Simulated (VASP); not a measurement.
# KSr3 in VASP: notebook

The runs below take KSr3 through single point, relaxation of the atoms, with PBEsol.

All numbers are computed with VASP 6.6.1; they aren't measurements. Logs are shortened: lines on timing, memory, paths and dates and some standing lists are left out, and cuts for length are marked.

**1. The cell of the first run**

The typed cell holds 4 atoms: a = 6.152 Å, b = 6.152 Å, c = 6.152 Å, α = 90.00°, β = 90.00°, γ = 90.00°.

**2. Single point, PBEsol**

INCAR reads:

```
SYSTEM = KSr3
PREC = Accurate ; ENCUT = 500
EDIFF = 1E-6 ; ISMEAR = 1
SIGMA = 0.02 ; LREAL = .FALSE.
LASPH = .TRUE. ; NELM = 120
ALGO = Normal ; ISIF = 2
LWAVE = .FALSE. ; LCHARG = .TRUE.
GGA = PS ; LELF = .TRUE.
LVHAR = .TRUE. ; NBANDS = 28
GGA_COMPAT = .FALSE.
```

KPOINTS reads:

```
Automatic mesh
0
G
  3 3 3
  0 0 0
```

POSCAR reads:

```
KSr3
1.0
    6.1522970000      0.0000000000      0.0000000000
    0.0000000000      6.1522970000      0.0000000000
    0.0000000000      0.0000000000      6.1522970000
K Sr
1 3
Direct
    0.0038648293      0.0002943212      0.0017320303
    0.5038245493      0.0002718878      0.5017205022
    0.0038505441      0.5002671643      0.5017223070
    0.5038180585      0.5002711982      0.0017364464
```

Potentials or basis: VASP PAW PBE potentials, release 64 (K_sv, Sr_sv).

Launch:

```console
$ cat potpaw_PBE.64/K_sv/POTCAR potpaw_PBE.64/Sr_sv/POTCAR > POTCAR
$ mpirun -np 1 vasp_std > vasp.out
```

OUTCAR:

```text
SYSTEM = KSr3
   PREC = Accurate
   ENCUT = 500
   EDIFF = 1E-6
   ISMEAR = 1
   LREAL = .FALSE.
   LASPH = .TRUE.
   NELM = 120
   ISIF = 2
   GGA = PS

 ion  position               nearest neighbor table
   1  0.004  0.000  0.002-   4 4.35   2 4.35   3 4.35   2 4.35   4 4.35   3 4.35   3 4.35   4 4.35
                             2 4.35   3 4.35   2 4.35   4 4.35
   2  0.504  0.000  0.502-   1 4.35   3 4.35   1 4.35   3 4.35   4 4.35   4 4.35   4 4.35   4 4.35
                             3 4.35   1 4.35   3 4.35   1 4.35
   3  0.004  0.500  0.502-   4 4.35   1 4.35   2 4.35   2 4.35   4 4.35   1 4.35   1 4.35   4 4.35
                             2 4.35   2 4.35   1 4.35   4 4.35
   4  0.504  0.500  0.002-   1 4.35   3 4.35   1 4.35   3 4.35   2 4.35   2 4.35   2 4.35   2 4.35
                             3 4.35   1 4.35   3 4.35   1 4.35

  LATTYP: Found a simple cubic cell.
 ALAT       =     6.1522970000

  Lattice vectors:

 A1 = (   6.1522970000,   0.0000000000,   0.0000000000)
 A2 = (   0.0000000000,   6.1522970000,   0.0000000000)
 A3 = (   0.0000000000,   0.0000000000,   6.1522970000)

Analysis of symmetry for initial positions (statically):
=====================================================================
 Subroutine PRICEL returns:
 Original cell was already a primitive cell.

 Routine SETGRP: Setting up the symmetry group for a
 simple cubic supercell.

 Subroutine GETGRP returns: Found  1 space group operations
 (whereof  1 operations were pure point group operations)
 out of a pool of 48 trial point group operations.

The static configuration has the point symmetry C_1 .

Analysis of symmetry for dynamics (positions and initial velocities):
=====================================================================
 Subroutine PRICEL returns:
 Original cell was already a primitive cell.

 Routine SETGRP: Setting up the symmetry group for a
 simple cubic supercell.

 Subroutine GETGRP returns: Found  1 space group operations
 (whereof  1 operations were pure point group operations)
 out of a pool of 48 trial point group operations.

The dynamic configuration has the point symmetry C_1 .

 Subroutine INISYM returns: Found  1 space group operations
 (whereof  1 operations are pure point group operations),
 and found     1 'primitive' translations

----------------------------------------------------------------------------------------

                                     Primitive cell

  volume of cell :     232.8691

  direct lattice vectors                    reciprocal lattice vectors
     6.152297000  0.000000000  0.000000000     0.162540918  0.000000000  0.000000000
[... 84 lines left out ...]
   NFREE  =      0    steps in history (QN), initial steepest desc. (CG)
   ISIF   =      2    stress and relaxation
   ISYM   =      2    0-nonsym 1-usesym 2-fastsym
   POTIM  = 0.5000    time-step for ionic-motion
   TEBEG  =    0.0;   TEEND  =   0.0 temperature during run
   PSTRESS=    0.0 pullay stress
   NELECT =      39.0000    total number of electrons
   NUPDOWN=      -1.0000    fix difference up-down
   EMIN   =  10.00;   EMAX   =-10.00  energy-range for DOS
   EFERMI =   0.00;   METHOD = LEGACY
   ISMEAR =     1;   SIGMA  =   0.02  broadening in eV -4-tet -1-fermi 0-gaus
   EFERMI_NEDOS =   21; number of points for ismear=-14 and -15
   IALGO  =     38    algorithm
   IMIX   =      4    mixing-type and parameters
     AMIX     =   0.40;   BMIX     =  1.00
     AMIX_MAG =   1.60;   BMIX_MAG =  1.00
  volume/ion in A,a.u.               =      58.22       392.87
  Fermi-wavevector in a.u.,A,eV,Ry     =   0.902386  1.705263 11.079234  0.814301
  Thomas-Fermi vector in A             =   2.025583
   LORBIT       =      0    0 simple, 1 ext, 2 COOP (PROOUT), +10 PAW based schemes
   GGA     = PS    functional components
   LHFCALC =     F    Hartree Fock is set to
   AEXX    =    0.0000 exact exchange contribution
   IVDW    =     0    specifies the selected vdW correction
   LEPSILON=     F    determine dielectric tensor
   LRPA    =     F    only Hartree local field effects (RPA)
 non-spin polarized calculation
 Methfessel and Paxton  Order N= 1 SIGMA  =   0.02
  energy-cutoff  :      500.00
  volume of cell :      232.87
 maximum number of plane-waves:      5932
 NGX is ok and might be reduce to    48
   NGX = 23   NGY = 23   NGZ = 23

 number of electron      39.0000000 magnetization

 Free energy of the ion-electron system (eV)
  ---------------------------------------------------
  ext. energy  EPLUGINS =         0.00000000
  ---------------------------------------------------
  free energy    TOTEN  =        -6.26897206 eV

  energy without entropy =       -6.26677154  energy(sigma->0) =       -6.26823855

 E-fermi :   1.0801     XC(G=0):  -7.0406

 val. band max:        1.0387902659   @ k =   0.3333   0.0000   0.0000
 cond. band min:       1.0831333938   @ k =  -0.3333   0.0000   0.3333
 fundamental gap:      0.0443431279
 Fermi energy:         1.0800637822

 k-point     1 :       0.0000    0.0000    0.0000
  band No.  band energies     occupation
      1     -35.7788      2.00000
      2     -35.7683      2.00000
      3     -35.7682      2.00000
      4     -30.1246      2.00000
      5     -17.8115      2.00000
      6     -17.8115      2.00000
[... 423 lines left out ...]
     27       3.0704      0.00000
     28       3.4039      0.00000

------------------------ aborting loop because EDIFF is reached ----------------------------------------

  FORCE on cell =-STRESS in cart. coord.  units (eV):
  Direction    XX          YY          ZZ          XY          YZ          ZX
  --------------------------------------------------------------------------------------
  -------------------------------------------------------------------------------------
  Total       -0.8260037     -0.8257889     -0.8258379     -0.0000035     -0.0000064     -0.0000078
  in kB       -5.6830396     -5.6815618     -5.6818993     -0.0000238     -0.0000439     -0.0000535
  external PRESSURE =      -5.6821669 kB  Pullay stress =       0.0000000 kB

 VOLUME and BASIS-vectors are now :
 -----------------------------------------------------------------------------
  energy-cutoff  :      500.00
  volume of cell :      232.87
      direct lattice vectors                 reciprocal lattice vectors
     6.152297000  0.000000000  0.000000000     0.162540918  0.000000000  0.000000000
     0.000000000  6.152297000  0.000000000     0.000000000  0.162540918  0.000000000
     0.000000000  0.000000000  6.152297000     0.000000000  0.000000000  0.162540918

 POSITION                                       TOTAL-FORCE (eV/Angst)
 -----------------------------------------------------------------------------------
      0.02378      0.00181      0.01066        -0.000365     -0.000197     -0.000136
      3.09968      0.00167      3.08673         0.000260     -0.000013      0.000125
      0.02369      3.07779      3.08674        -0.000209      0.000125      0.000117
      3.09964      3.07782      0.01068         0.000314      0.000085     -0.000106
 -----------------------------------------------------------------------------------
    total drift:                               -0.000107     -0.000027     -0.000074

  FREE ENERGIE OF THE ION-ELECTRON SYSTEM (eV)
  ---------------------------------------------------
  free  energy   TOTEN  =        -6.2689720586 eV

  energy  without entropy=       -6.2667715388  energy(sigma->0) =       -6.26823855
```

Wall time 40 s (1 thread of Intel Xeon 6975P-C (Granite Rapids), shared host); peak memory 0.34 GiB.

What came out:

| Item | Value |
| --- | --- |
| Free energy | -6.2690 eV |
| Pressure | -0.6 GPa |
| Band gap on the k mesh | zero (an odd number of electrons rules out a gap without spin polarisation) |

Caveat: the PAW data sets were made with another functional, which shifts forces and pressure a little.

**3. Relaxation of the atoms, PBEsol**

INCAR reads:

```
PREC     = Accurate       # precision mode
ENCUT    = 450            # plane-wave cutoff, eV
EDIFF    = 1E-7           # SCF threshold, eV
ISMEAR   = 1              # smearing method
SIGMA    = 0.02           # smearing width, eV
LREAL    = False          # projectors in reciprocal space
LASPH    = True           # aspherical terms in the spheres
NELM     = 120            # most SCF steps
ALGO     = Normal         # electronic algorithm
ISIF     = 2              # what is computed and relaxed
LWAVE    = False          # write WAVECAR
LCHARG   = False          # write CHGCAR
GGA      = PS             # functional
IBRION   = 2              # ionic algorithm
NSW      = 80             # ionic steps
EDIFFG   = -0.001         # ionic threshold
GGA_COMPAT= False        
NELMIN   = 4
```

KPOINTS reads:

```
regular mesh
0
Gamma
  3 3 3
```

POSCAR reads:

```
KSr3
1.0
    6.1522970000      0.0000000000      0.0000000000
    0.0000000000      6.1522970000      0.0000000000
    0.0000000000      0.0000000000      6.1522970000
K Sr
1 3
Direct
    0.0000000000      0.0000000000      0.0000000000
    0.5000000000      0.0000000000      0.5000000000
    0.0000000000      0.5000000000      0.5000000000
    0.5000000000      0.5000000000      0.0000000000
```

Potentials or basis: VASP PAW PBE potentials, release 64 (K_sv, Sr_sv).

Launch:

```console
$ cat potpaw_PBE.64/K_sv/POTCAR potpaw_PBE.64/Sr_sv/POTCAR > POTCAR
$ mpirun -np 1 vasp_std > vasp.out
```

Run time: 14 s. Hardware: 1 thread of Intel Xeon 6975P-C (Granite Rapids), shared host; peak memory 0.3 GiB.

It converged, with:

- Free energy: -6.2689 eV
- Pressure after relaxing: -0.6 GPa
- Band gap on the k mesh: zero (an odd number of electrons rules out a gap without spin polarisation)

Final structure:
```cif
data_structure
_symmetry_space_group_name_H-M 'P 1'
_symmetry_Int_Tables_number 1
_cell_length_a 6.1523
_cell_length_b 6.1523
_cell_length_c 6.1523
_cell_angle_alpha 90.000
_cell_angle_beta 90.000
_cell_angle_gamma 90.000
_cell_volume 232.87
loop_
_atom_site_label
_atom_site_type_symbol
_atom_site_fract_x
_atom_site_fract_y
_atom_site_fract_z
_atom_site_occupancy
K1 K 0.00000 0.00000 0.00000 1
Sr1 Sr 0.50000 0.00000 0.50000 1
Sr2 Sr 0.00000 0.50000 0.50000 1
Sr3 Sr 0.50000 0.50000 0.00000 1
```

Levels at points of the mesh, in eV from the Fermi level:
```tsv
k point	band 17	band 18	band 19	band 20	band 21	band 22
(0.00, 0.00, 0.00)	-3.38	-0.43	-0.31	-0.31	0.60	0.60
```

Caveat: the relaxation stopped at its first step, so nothing moved; the PAW data sets were made with another functional, which shifts forces and pressure a little.

The gap in the log of VASP goes by the Fermi energy; the results here count the filled bands.